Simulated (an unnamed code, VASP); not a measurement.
**Cross-check of Cs (bcc) between VASP and the unnamed code**

Aim: how closely do two programs agree when they are given the same cell, functional and k mesh? The cell is taken from a series of runs on this material, whose earlier steps may have relaxed, scaled, displaced or heated it; both programs get it as it stands.

Calculated with the unnamed code; plane waves, with VASP 6.6.1 beside it; HSE06.

### 1. The starting structure

The structure is cubic, space group Im-3m (No. 229). The conventional cell has a = 6.045 Å, b = 6.045 Å, c = 6.045 Å, α = 90.00°, β = 90.00°, γ = 90.00°.

As a file:

```cif
data_structure
_symmetry_space_group_name_H-M 'Im-3m'
_symmetry_Int_Tables_number 229
_cell_length_a 6.0450
_cell_length_b 6.0450
_cell_length_c 6.0450
_cell_angle_alpha 90.000
_cell_angle_beta 90.000
_cell_angle_gamma 90.000
_cell_volume 220.90
loop_
_atom_site_label
_atom_site_type_symbol
_atom_site_symmetry_multiplicity
_atom_site_Wyckoff_symbol
_atom_site_fract_x
_atom_site_fract_y
_atom_site_fract_z
_atom_site_occupancy
Cs1 Cs 2 a 0.00000 0.00000 0.00000 1
```

### 2. VASP: single point, HSE06

A single point takes one fixed geometry, so differences don't come from the geometry; what else differs is listed under the comparison.

Lines of VASP's logs that name or quote its potential files are left out.

The run reads the wave functions of an earlier VASP run, which isn't shown here.

INCAR

```
SYSTEM = Cs
PREC = Accurate
ENCUT = 400
EDIFF = 1E-06
NELM = 100
ISMEAR = -1
SIGMA = 0.05
LREAL = .FALSE.
ALGO = Normal
LHFCALC = .TRUE.
AEXX = 0.25
GGA = PE
HFSCREEN = 0.208
LASPH = .TRUE.
NBANDS = 10
PRECFOCK = Fast
LORBIT = 11
LWAVE = .FALSE.
LCHARG = .FALSE.
KPAR = 4
ISIF = 2
```

POSCAR

```
Cs
1.0
   -3.0225000000      3.0225000000      3.0225000000
    3.0225000000     -3.0225000000      3.0225000000
    3.0225000000      3.0225000000     -3.0225000000
Cs
1
Direct
    0.0000000000      0.0000000000      0.0000000000
```

KPOINTS

```
Automatic mesh
0
Gamma
5 5 5
0 0 0
```

Potentials, in the order of the species: Cs_sv (PBE family, release 64).

Launch:

```sh
$ mpirun -np 4 vasp_std
```

Numbers of over 12 decimals in the logs are rounded to 6 here.

The log of the run:

```text
[banner, memory and clock lines left out]
running    4 mpi-ranks, on    1 nodes
 distrk:  each k-point on    1 cores,    4 groups
 distr:  one band on    1 cores,    1 groups

 POSCAR found type information on POSCAR Cs
 POSCAR found :  1 types and       1 ions
 LDA part: xc-table for (Slater+PW92), standard interpolation
 found WAVECAR, reading the header
 POSCAR, INCAR and KPOINTS ok, starting setup
 FFT: planning ... GRIDC
 FFT: planning ... GRID_SOFT
 FFT: planning ... GRID
 reading WAVECAR
 the WAVECAR file was read successfully
 initial charge from wavefunction
 entering main loop
       N       E                     dE             d eps       ncg     rms          rms(c)
DAV:   1    -0.934186100794E+00   -0.93419E+00   -0.32679E-01   204   0.430E+00    0.983E-01
DAV:   2    -0.935176467751E+00   -0.99037E-03   -0.20450E-03   254   0.218E-01    0.629E-01
DAV:   3    -0.934856391507E+00    0.32008E-03   -0.25610E-04   276   0.126E-01    0.373E-01
DAV:   4    -0.934756886667E+00    0.99505E-04   -0.80052E-05   250   0.742E-02    0.220E-01
DAV:   5    -0.934727033994E+00    0.29853E-04   -0.22856E-05   262   0.430E-02    0.129E-01
DAV:   6    -0.934719692614E+00    0.73414E-05   -0.65363E-06   250   0.248E-02    0.762E-02
DAV:   7    -0.934719207375E+00    0.48524E-06   -0.19265E-06   212   0.142E-02
   1 F= -.93471921E+00 E0= -.92868924E+00  d E =-.120599E-01
```

From OUTCAR (step 2):

```text
ion  position               nearest neighbor table
   1  0.000  0.000  0.000-

  LATTYP: Found a body centered cubic cell.
 ALAT       =     6.0450000000

 Subroutine GETGRP returns: Found 48 space group operations
 (whereof 48 operations were pure point group operations)

The static configuration has the point symmetry O_h .

 Found     10 irreducible k-points:

   k-points           NKPTS =     10   k-points in BZ     NKDIM =    125   number of bands    NBANDS=     10

   dimension x,y,z NGX =    36 NGY =   36 NGZ =   36
   dimension x,y,z NGXF=    72 NGYF=   72 NGZF=   72

   ENCUT  =  400.0 eV  29.40 Ry    5.42 a.u.   8.54  8.54  8.54*2*pi/ulx,y,z

   NELECT =       9.0000    total number of electrons

 k-points in reciprocal lattice and weights: Automatic mesh
   0.00000000  0.00000000  0.00000000       0.008
   0.20000000  0.00000000  0.00000000       0.096
   0.40000000  0.00000000  0.00000000       0.096
   0.20000000  0.20000000  0.00000000       0.192
   0.40000000  0.20000000  0.00000000       0.192
   0.20000000  0.20000000  0.20000000       0.064
  -0.20000000  0.20000000  0.20000000       0.048
  -0.40000000  0.40000000  0.20000000       0.192
  -0.40000000 -0.40000000  0.20000000       0.064
  -0.40000000  0.40000000  0.40000000       0.048

  exchange ACFDT corr.  =         0.00000000  see jH, gK, PRB 81, 115126

 average (electrostatic) potential at core
       1 -48.1287

 E-fermi :   0.6700

 k-point     1 :       0.0000    0.0000    0.0000
  band No.  band energies     occupation
      1     -25.3893      2.00000
      2     -11.1078      2.00000
      3     -11.1078      2.00000
      4     -11.1078      2.00000
      5      -1.3948      2.00000
      6       3.4856      0.00000
      7       3.4856      0.00000
      8       3.4856      0.00000
      9       4.4048      0.00000
     10       4.4048      0.00000

 k-point     2 :       0.2000    0.0000    0.0000
  band No.  band energies     occupation
      1     -25.3862      2.00000
      2     -11.1669      2.00000
      3     -11.1264      2.00000
      4     -11.1079      2.00000
      5      -0.8806      2.00000
      6       2.8736      0.00000
      7       3.0568      0.00000
      8       3.9614      0.00000
      9       4.1819      0.00000
     10       4.3517      0.00000

 k-point     3 :       0.4000    0.0000    0.0000
  band No.  band energies     occupation
      1     -25.3812      2.00000
      2     -11.2575      2.00000
      3     -11.1562      2.00000
      4     -11.1081      2.00000
      5       0.3148      1.99836
      6       1.8283      0.00000
      7       2.5935      0.00000
      8       4.3254      0.00000
      9       4.6641      0.00000
     10       5.3025      0.00000

  Total        0.1228915      0.1228915      0.1228915     -0.0000000      0.0000000     -0.0000000
  in kB        1.7826810      1.7826810      1.7826810     -0.0000000      0.0000000     -0.0000000
  external PRESSURE =       1.7826810 kB  Pullay stress =       0.0000000 kB

  energy-cutoff  :      400.00
  volume of cell :      110.45
      direct lattice vectors                 reciprocal lattice vectors
    -3.022500000  3.022500000  3.022500000     0.000000000  0.165425972  0.165425972
     3.022500000 -3.022500000  3.022500000     0.165425972  0.000000000  0.165425972
     3.022500000  3.022500000 -3.022500000     0.165425972  0.165425972  0.000000000

 POSITION                                       TOTAL-FORCE (eV/Angst)
 -----------------------------------------------------------------------------------
      0.00000      0.00000      0.00000        -0.000000     -0.000000     -0.000000
 -----------------------------------------------------------------------------------
    total drift:                               -0.000190     -0.000003      0.000038

  FREE ENERGIE OF THE ION-ELECTRON SYSTEM (eV)
  ---------------------------------------------------
  free  energy   TOTEN  =        -0.9347192074 eV

  energy  without entropy=       -0.9226592792  energy(sigma->0) =       -0.92868924

 total charge
# of ion       s       p       d       tot
------------------------------------------
    1        2.167   4.714   0.008   6.889

[... 3 further parts left out ...]
```

The k-mesh is coarse for a metal.

The run ends at a pressure of 0.18 GPa.

### 3. The unnamed code: single point, HSE06

The unnamed code runs on its default PAW (the set named soft_2) files.

The same cell, functional, mesh and smearing now go to the unnamed code.

input.yaml

```yaml
crystal:
  lattice:
    - [-3.0225, 3.0225, 3.0225]
    - [3.0225, -3.0225, 3.0225]
    - [3.0225, 3.0225, -3.0225]
  atoms:
    - { symbol: Cs, position: [0.0, 0.0, 0.0] }
basis:
  ecutwfc: 420
  xc_grid: 2
hamiltonian:
  xc: hse06
kpoints:
  mp_grid: { grid: [5, 5, 5] }
scf:
  occupations: { method: fermi_dirac, width: 0.05 }
  max_iter: 150
output:
  forces: true
  stress: true
checkpoint:
  write: "../Cs.hse06.run"
  compress: false
  write_wavefunctions: false
  write_every: 100000
```

Launch:

```sh
$ dft run input.yaml --threads 8 --pin off --max-ram 13189MiB --backend cpu --events-out ev --progress --plain --runs-dir out
```

The log of the run:

```text
Warning: output.stress: scf.convergence.dr2_threshold = 1e-7 eV (the SCF's general default) is looser than the 1e-10 eV advised for a printed stress (1e-10 eV for each atom of the cell: 1). What an SCF threshold leaves in a stress goes as its square root, and in the free energy as the threshold itself, and one threshold admits the most on a small cell: [figures from the program's tests cut] Set scf.convergence.dr2_threshold to 1e-10 eV or tighter. The threshold is an SCF's pass mark: one that does not reach it within its budget of iterations ends unconverged, or closes short of it on a stop that the run arms, and scf.convergence.dr2_threshold's page says what that costs each kind of run
Warning: output.stress: scf.exx.energy_threshold = 1e-6 eV is looser than the 1e-8 eV advised for a stress under a hybrid functional (1e-8 eV for each atom of the cell: 1). Every SCF of the exchange loop can meet its threshold on dr2 while the loop round them stops early: no threshold on dr2 bounds what that leaves in the stress. Set scf.exx.energy_threshold to 1e-8 eV or tighter. The threshold is the loop's pass mark: a loop that does not reach it within its budget of cycles ends unconverged, and scf.exx.energy_threshold's page has the law
Engine: dft, aarch64-unknown-linux-gnu
Pseudopotentials: kind: paw
Pseudopotential: Cs, paw, valence charge 9, recommended cutoff 420 eV (normal), Cs.paw
Functional definition: HSE06
  parameter a = 0.25
  parameter omega = 0.11/bohr
  exchange = pbe_x - a*pbe_x_sr(omega) + a*exact_x_sr(omega)
  correlation = pbe_c
Crystal: 1 atoms, lattice volume = 110.448 Å³
Basis set: ecut = 420 eV, 2171 PW (Γ), exchange–correlation on 72×72×72 points (8 copies of the dense FFT grid, shifted against one another)
Bands: 9, of which v1, the nominal top of the filled ones, is band 5 counted from 1 (4 counted from 0)
Symmetry: 48 space group operations
Space group: Im-3m (ITA 229), of the structure as read, at distance tolerance 4.8e-5 Å
k-points: 10 of 125
Non-local potential: Cs, projectors of the file, l = 0: 3, l = 1: 2, l = 2: 2, l = 3: 2
PAW form: soft (Blöchl's): semilocal exchange-correlation on the pseudo side does not see the compensation charge
PAW frozen core: Cs, regenerated for the run's functional, and the local potential with it (the file was generated under x = pbe(κ = 0.804, μ = 0.219515), c = pbe(β = 0.066725))
PAW one-centre angular grid: Cs, 194 points (default); XC on 96 Gauss nodes
Initial density: superposition of atomic densities (neutral atoms: chi_scale 0, normalization atom), corrected by the library's trained network
Initial wavefunctions: pseudopotential atomic-orbital guess
Functional: x = pbe(κ = 0.804, μ = 0.219515), c = pbe(β = 0.066725), warm-up for x = pbe(κ = 0.804, μ = 0.219515) + 0.25 (exact − pbe) at short range (hse, ω = 0.207870 Å⁻¹), c = pbe(β = 0.066725); HSE06 as pw.x's `hse` composes it (authors' and Libxc's form: `xc: wpbeh`)
SCF iter   1: F=—  HF=-5670.774003 eV  |F-HF|=—  |Δ(HF+E_count)|=         —  Δρ=3.53e-4  dr2=1.06e-4  ethr=1.77e-3  ⟨swp⟩=14.9  Hψ=657  notcnv=1
preconditioner: auto → none  [insulator: Δε(μ)=0.361 eV  Ē_g=2.784 eV  σ=0.050 eV  W_gap=0.69  n_scr=12 (ndim 8)  ℏωp=3.5 eV  f_vac=0.000  D(μ)=1.67/eV (n_scr^D=12)]
SCF iter   2: F=—  HF=-5670.774326 eV  |F-HF|=—  |Δ(HF+E_count)|=   3.23e-4  Δρ=1.52e-4  dr2=1.87e-5  ethr=1.18e-6  ⟨swp⟩=6.2  Hψ=351  notcnv=0  defer=6
iter 3 solved again at ethr=3.06e-9 eV; its pass at ethr=2.07e-7 eV (dr2=2.75e-7 eV) is discarded
SCF iter   3: F=—  HF=-5670.774340 eV  |F-HF|=—  |Δ(HF+E_count)|=   1.41e-5  Δρ=1.63e-5  dr2=1.73e-7  ethr=3.06e-9  ⟨swp⟩=4.4  Hψ=402  notcnv=0  defer=1
eigensolver tolerance schedule: the retry pair's looser diagonalisation over-reported the residual by 0.59 of it (diagonalisation noise at 0.60 of the residual, at the tolerance the schedule requests for it); recorded, not acted on — ethr = c·dr2/N_el stays at c = 1.0e-1
SCF iter   4: F=—  HF=-5670.774341 eV  |F-HF|=—  |Δ(HF+E_count)|=   9.13e-7  Δρ=2.80e-6  dr2=3.18e-9  ethr=1.93e-9  ⟨swp⟩=3.0  Hψ=188  notcnv=0
SCF iter   5: F=-5670.774341 eV  HF=-5670.774341 eV  |F-HF|=1.91e-11  |Δ(HF+E_count)|=   3.11e-8  Δρ=1.84e-7  dr2=5.03e-11  ethr=3.53e-11  ⟨swp⟩=4.4  Hψ=211  notcnv=0
SCF 1 converged in 5 iterations: F = -5670.774341 eV  dr2 = 5.03e-11
  greatest PAW one-centre occupation: 0.930 electrons in one spin orbital (limit 2), on the Cs atom at site 0 (counted from 0), in its partial waves of l = 0
Initial density: handed on by an earlier stage of this run
Initial wavefunctions: those handed on with the density
Functional: x = pbe(κ = 0.804, μ = 0.219515) + 0.25 (exact − pbe) at short range (hse, ω = 0.207870 Å⁻¹), c = pbe(β = 0.066725); HSE06 as pw.x's `hse` composes it (authors' and Libxc's form: `xc: wpbeh`)
Exchange kernel: α = 0.2500, screened, ω = 0.2079 Å⁻¹, Wigner–Seitz truncation, v(0) = 1046.8789 eV·Å³, q-mesh 5×5×5, nearest image of the exchange supercell L = 26.18 Å, pair-density grid 20×20×20, without the augmentation charges, whose exchange is taken in its separable form by FFT convolution over the k-point mesh (sized by the pseudopotential files, 30×30×30 at the most), smooth part of the exact exchange by density-matrix convolution
Frozen-core exchange: fock
iter 1 solved again at ethr=1.84e-6 eV; its pass at ethr=1.00e-1 eV (dr2=1.66e-4 eV) is discarded
SCF iter   1: F=—  HF=-5675.706320 eV  |F-HF|=—  |Δ(HF+E_count)|=         —  Δρ=7.40e-4  dr2=2.35e-4  ethr=1.84e-6  ⟨swp⟩=10.0  Hψ=645  notcnv=0
preconditioner: auto → none  [insulator: Δε(μ)=0.396 eV  Ē_g=3.142 eV  σ=0.050 eV  W_gap=0.69  n_scr=12 (ndim 8)  ℏωp=3.5 eV  f_vac=0.000  D(μ)=1.66/eV (n_scr^D=12)]
SCF iter   2: F=—  HF=-5675.706421 eV  |F-HF|=—  |Δ(HF+E_count)|=   1.00e-4  Δρ=3.67e-4  dr2=7.48e-5  ethr=1.84e-6  ⟨swp⟩=2.0  Hψ=138  notcnv=0
SCF iter   3: F=—  HF=-5675.706465 eV  |F-HF|=—  |Δ(HF+E_count)|=   4.44e-5  Δρ=8.65e-6  dr2=2.50e-5  ethr=5.94e-7  ⟨swp⟩=2.8  Hψ=146  notcnv=0
SCF iter   4: F=—  HF=-5675.706921 eV  |F-HF|=—  |Δ(HF+E_count)|=   4.56e-4  Δρ=4.26e-5  dr2=1.56e-6  ethr=1.25e-9  ⟨swp⟩=8.1  Hψ=502  notcnv=0  defer=7
SCF iter   5: F=-5675.706922 eV  HF=-5675.706922 eV  |F-HF|=2.49e-8  |Δ(HF+E_count)|=   6.74e-7  Δρ=7.52e-6  dr2=1.14e-7  ethr=1.25e-9  ⟨swp⟩=4.0  Hψ=211  notcnv=0  defer=3
SCF 2 stopped early in 5 iterations: F = -5675.706922 eV  dr2 = 1.14e-7
  greatest PAW one-centre occupation: 0.934 electrons in one spin orbital (limit 2), on the Cs atom at site 0 (counted from 0), in its partial waves of l = 0
hybrid outer 1: dexx = +5.902e-4 eV, tail = 3.79e-6 eV
Exchange kernel: α = 0.2500, screened, ω = 0.2079 Å⁻¹, Wigner–Seitz truncation, v(0) = 1046.8789 eV·Å³, q-mesh 5×5×5, nearest image of the exchange supercell L = 26.18 Å, pair-density grid 20×20×20, without the augmentation charges, whose exchange is taken in its separable form by FFT convolution over the k-point mesh (sized by the pseudopotential files, 30×30×30 at the most), smooth part of the exact exchange by density-matrix convolution
Frozen-core exchange: fock
SCF iter   1: F=—  HF=-5675.707007 eV  |F-HF|=—  |Δ(HF+E_count)|=         —  Δρ=1.48e-5  dr2=9.69e-8  ethr=2.11e-7  ⟨swp⟩=6.2  Hψ=296  notcnv=0
preconditioner: auto → none  [insulator: Δε(μ)=0.394 eV  Ē_g=3.147 eV  σ=0.050 eV  W_gap=0.69  n_scr=12 (ndim 8)  ℏωp=3.5 eV  f_vac=0.000  D(μ)=1.66/eV (n_scr^D=12)]
SCF iter   2: F=-5675.707007 eV  HF=-5675.707007 eV  |F-HF|=9.55e-11  |Δ(HF+E_count)|=   2.06e-8  Δρ=1.30e-6  dr2=7.97e-9  ethr=8.95e-10  ⟨swp⟩=3.6  Hψ=175  notcnv=0
SCF 3 converged in 2 iterations: F = -5675.707007 eV  dr2 = 7.97e-9
  Residual-converged pass: ⟨swp⟩=3.8  Hψ=199  notcnv=0  max |occ|·‖R‖ = 2.3e-6 eV (tolerance 2.4e-6 eV)  dr2=7.84e-9  dr2_onsite=2.05e-10  max |Δocc| = 3.1e-12
hybrid outer 2: dexx = +9.728e-8 eV, tail = 1.79e-8 eV, Δε = 1.02e-3 eV (about 6.82e-5 eV left of the loop's levels)
hybrid SCF converged: 2 outer / 7 inner (+5 warm-up), last move |dexx| = 9.73e-8 eV, tail = 1.79e-8 eV
Stability not checked: this state was not tested for a lower state beside it, because the functional holds exact exchange (a hybrid, or Hartree-Fock), whose exchange loop this test does not read (fock_operator; see scf.lower_state_search)
Free energy (F): -5675.707007 eV
Frozen-core exchange: fock
Harris-Foulkes:  -5675.707007 eV  (|F-HF|=9.55e-11)
Internal energy: -5675.694947 eV  (E = F + TS)
E sigma→0 (E₀):  -5675.700977 eV
Entropy (-TS):   -0.012061 eV (-12.061 meV/atom)
Fermi energy:    2.519015 eV
--- Per-component energies (eV) ---
  E_band       = -101.143171
  E_kinetic    = 140.779179
  E_local      = -385.866400  (includes V_loc(G=0)·N_el)
  E_nonlocal   = 30.344379
  E_hartree    = 134.908628
  E_xc         = -138.801821
  E_vxc        = -100.214111  (∫ρ·V_xc dr)
  E_exx        = -15.526916  (= α·E_x^exact, valence–valence)
  E_paw        = -5090.282602  (= ΣΔE_a)
  E_vpaw       = -24.950328  (= ΣTr[D̂ρ^β])
  E_aug_tail   = -0.000001  (compensation charges beyond the density's cutoff)
  E_ewald      = -351.091596
  E_core_change = -0.157801  (= ΣΔE_core)
  E_smearing   = -0.012061  (= −TS)
  E_closure    = 0.000004  (closes the sum)
  Σ components = -5675.707007   (vs F -5675.707007, Δ=0.00e0)
--- Forces (eV/Å), atoms counted from 1 ---
  atom   1  Cs     0.00000000     0.00000000     0.00000000
  max |Σ_I F_I| component: 5.55e-32 eV/Å
--- Stress (GPa, compression-positive) ---
        0.199558      -0.000000      -0.000000
       -0.000000       0.199558       0.000000
        0.000000      -0.000000       0.199558
  P = ⅓ Tr σ = 0.1996 GPa (1.996 kbar)
--- Band table (eV; the first three rows and the last of 10) ---
  k-point 0: bands = ["-23.5105", "-9.2481", "-9.2481", "-9.2481", "0.4536", "5.3305", "5.3305"]
  k-point 1: bands = ["-23.5074", "-9.3075", "-9.2668", "-9.2482", "0.9682", "4.7148", "4.9002"]
  k-point 2: bands = ["-23.5023", "-9.3986", "-9.2967", "-9.2484", "2.1641", "3.6752", "4.4396"]
  k-point 9: bands = ["-23.4958", "-9.3628", "-9.3521", "-9.3521", "3.1306", "3.3966", "5.3503"]
  guard bands above this table: 2 of the run's 9 bands. The solve was not asked for them (output.publish_guard_bands: true or output.eigenvalues: true publishes all)
```

It took 9.4 s on 8 threads of Arm Neoverse V2, shared host.

In the SCF lines HF is the Harris–Foulkes energy and dr2 the Hartree energy of the density residual, in eV; the loop may stop once dr2 is under the threshold and the program's other checks hold. Hψ counts applications of the Hamiltonian.

The run ends at a pressure of 0.20 GPa.

### 4. Side by side

Known differences besides the potentials themselves: exact exchange at q = 0 is treated differently, which shows on coarse meshes; VASP keeps PBE cores, the unnamed code makes them for the functional; the cutoff is 420 eV in the unnamed code and 400 eV in VASP; VASP takes a coarser grid for exact exchange (PRECFOCK = Fast). Total energies have different zeros and are not compared.

Compared:

| quantity | unnamed code | VASP | difference |
| --- | --- | --- | --- |
| pressure (GPa) | 0.20 | 0.18 | +0.02 |

### 5. Results

| Property | Result |
| --- | --- |
| difference in pressure (single point, HSE06) | 0.021 GPa |

What this shows: The difference in pressure is 0.021 GPa (single point, HSE06), within the 1 GPa picked in this series as the mark of a large difference. How closely two codes agree says nothing of how well the functional describes the real material.

[Lines on the potential files, build, host, timing and source positions are cut from VASP's logs without a mark.]

[Logs are printed without paths, hosts, clocks, repeated set-up lines and the standing remarks that a program may print on its own settings, such as how far it seeks lower states.]

[Hosts, paths, dates, database ids (printed as entryN), source tags and the programs' standing remarks are cut or masked in the printed files.]

[VASP runs that did not converge can be left out without a line of their own.]
